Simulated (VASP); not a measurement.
# BaRhO3 (Pm-3m) in VASP: notebook, part 2 of 2

VASP 6.6.1. Earlier steps stand in the parts before.

## Step 4: Single point, BLYP

Contents of INCAR:

```
PREC     = Accurate       # precision mode
ENCUT    = 520            # plane-wave cutoff, eV
EDIFF    = 1E-6           # SCF threshold, eV
ISMEAR   = 1              # smearing method
SIGMA    = 0.1            # smearing width, eV
LREAL    = False          # projectors in reciprocal space
LASPH    = True           # aspherical terms in the spheres
NELM     = 60             # most SCF steps
ALGO     = Normal         # electronic algorithm
ISIF     = 2              # what is computed and relaxed
LWAVE    = False          # write WAVECAR
LCHARG   = False          # write CHGCAR
GGA      = B5             # functional
ALDAX    = 1.0          
AGGAX    = 1.0          
AGGAC    = 1.0          
ALDAC    = 0.0          
NBANDS   = 30             # bands
```

Contents of KPOINTS:

```
regular mesh
0
Gamma
  5 5 5
```

Contents of POSCAR:

```
BaRhO3
1.0
    4.0944550000      0.0000000000      0.0000000000
    0.0000000000      4.0944550000      0.0000000000
    0.0000000000      0.0000000000      4.0944550000
Ba Rh O
1 1 3
Direct
    0.0000000000      0.0000000000      0.0000000000
    0.5000000000      0.5000000000      0.5000000000
    0.5000000000      0.0000000000      0.5000000000
    0.0000000000      0.5000000000      0.5000000000
    0.5000000000      0.5000000000      0.0000000000
```

Potentials or basis: VASP PAW PBE potentials, release 64 (Ba_sv, Rh_pv, O).

The run is started by

```sh
cat potpaw_PBE.64/Ba_sv/POTCAR potpaw_PBE.64/Rh_pv/POTCAR potpaw_PBE.64/O/POTCAR > POTCAR
mpirun -np 1 vasp_std > vasp.out
```

OUTCAR:

```text
PREC = Accurate
   ENCUT = 520
   EDIFF = 1E-6
   ISMEAR = 1
   LREAL = False
   LASPH = True
   NELM = 60
   ISIF = 2
   GGA = B5

 ion  position               nearest neighbor table
   1  0.000  0.000  0.000-   3 2.90   4 2.90   5 2.90   3 2.90   4 2.90   4 2.90   5 2.90   4 2.90
                             3 2.90   5 2.90   3 2.90   5 2.90   2 3.55   2 3.55   2 3.55   2 3.55
   2  0.500  0.500  0.500-   3 2.05   4 2.05   5 2.05   5 2.05   3 2.05   4 2.05   1 3.55   1 3.55
                             1 3.55   1 3.55   1 3.55   1 3.55   1 3.55   1 3.55
   3  0.500  0.000  0.500-   2 2.05   2 2.05   1 2.90   1 2.90   1 2.90   1 2.90
   4  0.000  0.500  0.500-   2 2.05   2 2.05   1 2.90   1 2.90   1 2.90   1 2.90
   5  0.500  0.500  0.000-   2 2.05   2 2.05   1 2.90   1 2.90   1 2.90   1 2.90

  LATTYP: Found a simple cubic cell.
 ALAT       =     4.0944550000

  Lattice vectors:

 A1 = (   4.0944550000,   0.0000000000,   0.0000000000)
 A2 = (   0.0000000000,   4.0944550000,   0.0000000000)
 A3 = (   0.0000000000,   0.0000000000,   4.0944550000)

Analysis of symmetry for initial positions (statically):
=====================================================================
 Subroutine PRICEL returns:
 Original cell was already a primitive cell.

 Routine SETGRP: Setting up the symmetry group for a
 simple cubic supercell.

 Subroutine GETGRP returns: Found 48 space group operations
[... 9 lines left out ...]

 Routine SETGRP: Setting up the symmetry group for a
 simple cubic supercell.

 Subroutine GETGRP returns: Found 48 space group operations
[... 11 lines left out ...]
                                     Primitive cell

  volume of cell :      68.6417

  direct lattice vectors                    reciprocal lattice vectors
     4.094455000  0.000000000  0.000000000     0.244232749  0.000000000  0.000000000
     0.000000000  4.094455000  0.000000000     0.000000000  0.244232749  0.000000000
     0.000000000  0.000000000  4.094455000     0.000000000  0.000000000  0.244232749

  length of vectors
     4.094455000  4.094455000  4.094455000     0.244232749  0.244232749  0.244232749

  position of ions in fractional coordinates (direct lattice)
[... 91 lines left out ...]
  volume/ion in A,a.u.               =      13.73        92.64
  Fermi-wavevector in a.u.,A,eV,Ry     =   1.400774  2.647080 26.696931  1.962169
  Thomas-Fermi vector in A             =   2.523702
   LORBIT       =      0    0 simple, 1 ext, 2 COOP (PROOUT), +10 PAW based schemes
   GGA     = B5    functional components
   LHFCALC =     F    Hartree Fock is set to
   AEXX    =    0.0000 exact exchange contribution
   IVDW    =     0    specifies the selected vdW correction
   LEPSILON=     F    determine dielectric tensor
   LRPA    =     F    only Hartree local field effects (RPA)
 non-spin polarized calculation
 Methfessel and Paxton  Order N= 1 SIGMA  =   0.10
  energy-cutoff  :      520.00
  volume of cell :       68.64
 maximum number of plane-waves:      1863
   NGX = 15   NGY = 15   NGZ = 15

 number of electron      42.9999988 magnetization

 Free energy of the ion-electron system (eV)
  ---------------------------------------------------
  ext. energy  EPLUGINS =         0.00000000
  ---------------------------------------------------
  free energy    TOTEN  =       -29.65269836 eV

  energy without entropy =      -29.64544873  energy(sigma->0) =      -29.65028182

 E-fermi :   4.6886     XC(G=0): -10.6798

 val. band max:        4.6675284131   @ k =   0.4000   0.2000   0.2000
 cond. band min:       4.6994052213   @ k =   0.4000   0.4000   0.2000
 fundamental gap:      0.0318768082
 Fermi energy:         4.6886247391

 k-point     1 :       0.0000    0.0000    0.0000
  band No.  band energies     occupation
      1     -42.6351      2.00000
      2     -42.6351      2.00000
      3     -42.6351      2.00000
      4     -21.0114      2.00000
      5     -13.1133      2.00000
      6     -12.4596      2.00000
[... 319 lines left out ...]
     29      13.3816      0.00000
     30      16.0735      0.00000

------------------------ aborting loop because EDIFF is reached ----------------------------------------

  FORCE on cell =-STRESS in cart. coord.  units (eV):
  Direction    XX          YY          ZZ          XY          YZ          ZX
  --------------------------------------------------------------------------------------
  -------------------------------------------------------------------------------------
  Total        1.0399158      1.0399158      1.0399158      0.0000000      0.0000000      0.0000000
  in kB       24.2728324     24.2728324     24.2728324      0.0000000      0.0000000      0.0000000
  external PRESSURE =      24.2728324 kB  Pullay stress =       0.0000000 kB

 VOLUME and BASIS-vectors are now :
 -----------------------------------------------------------------------------
  energy-cutoff  :      520.00
  volume of cell :       68.64
      direct lattice vectors                 reciprocal lattice vectors
     4.094455000  0.000000000  0.000000000     0.244232749  0.000000000  0.000000000
     0.000000000  4.094455000  0.000000000     0.000000000  0.244232749  0.000000000
     0.000000000  0.000000000  4.094455000     0.000000000  0.000000000  0.244232749

 POSITION                                       TOTAL-FORCE (eV/Angst)
 -----------------------------------------------------------------------------------
      0.00000      0.00000      0.00000         0.000000      0.000000      0.000000
      2.04723      2.04723      2.04723         0.000000      0.000000      0.000000
      2.04723      0.00000      2.04723         0.000000      0.000000      0.000000
      0.00000      2.04723      2.04723         0.000000      0.000000      0.000000
      2.04723      2.04723      0.00000         0.000000      0.000000      0.000000
 -----------------------------------------------------------------------------------
    total drift:                                0.000000      0.000000     -0.000000

  FREE ENERGIE OF THE ION-ELECTRON SYSTEM (eV)
  ---------------------------------------------------
  free  energy   TOTEN  =       -29.6526983600 eV

  energy  without entropy=      -29.6454487273  energy(sigma->0) =      -29.65028182
```

stdout:

```text
POSCAR found type information on POSCAR BaRhO
 POSCAR found :  3 types and       5 ions
 scaLAPACK will be used
 -----------------------------------------------------------------------------
|                                                                             |
|                                                                             |
|     You enforced a specific xc type in the INCAR file but a different       |
|     I HOPE YOU KNOW WHAT YOU ARE DOING!                                     |
|                                                                             |
 -----------------------------------------------------------------------------

 LDA part: xc-table for (Slater(with rela. corr.)+VWN5), standard interpolation
 POSCAR, INCAR and KPOINTS ok, starting setup
 FFT: planning ... GRIDC
 FFT: planning ... GRID_SOFT
 FFT: planning ... GRID
 WAVECAR not read
 entering main loop
```

Run time: 17 s. Hardware: 1 thread of Intel Xeon 6975P-C (Granite Rapids), shared host; peak memory 0.17 GiB.

Results:

```
Free energy            : -29.6527 eV
Pressure               : 2.4 GPa
Band gap on the k mesh : zero (an odd number of electrons rules out a gap without spin polarisation)
```

Caveat: the PAW data sets were made with another functional, which shifts forces and pressure a little; spin-orbit coupling is left out, which moves the levels of the heavy elements; an odd number of electrons without spin polarisation forces a metal; a magnetic or distorted state may lie lower.

## Step 5: Overview

```tsv
level	potentials or basis	gap on the mesh (eV)	pressure (GPa)
LDA	VASP PAW LDA potentials, release 64 (Ba_sv, Rh_pv, O)	none	-14.6
PBEsol	VASP PAW PBE potentials, release 64 (Ba_sv, Rh_pv, O)	none	-10.2
BLYP	VASP PAW PBE potentials, release 64 (Ba_sv, Rh_pv, O)	none	2.4
```

Alike in all rows: task single point; no spin polarisation; cell as given; k mesh 5 × 5 × 5; cutoff (eV) 520; smearing methfessel-paxton 0.1 eV.

Caveats: spin-orbit coupling is left out, which moves the levels of the heavy elements; an odd number of electrons without spin polarisation forces a metal; a magnetic or distorted state may lie lower; the cell stands under tension (at least some runs); the PAW data sets were made with another functional, which shifts forces and pressure a little (at least some runs).

Total energies depend on the potentials used, so only differences within one code and one set of settings carry meaning.
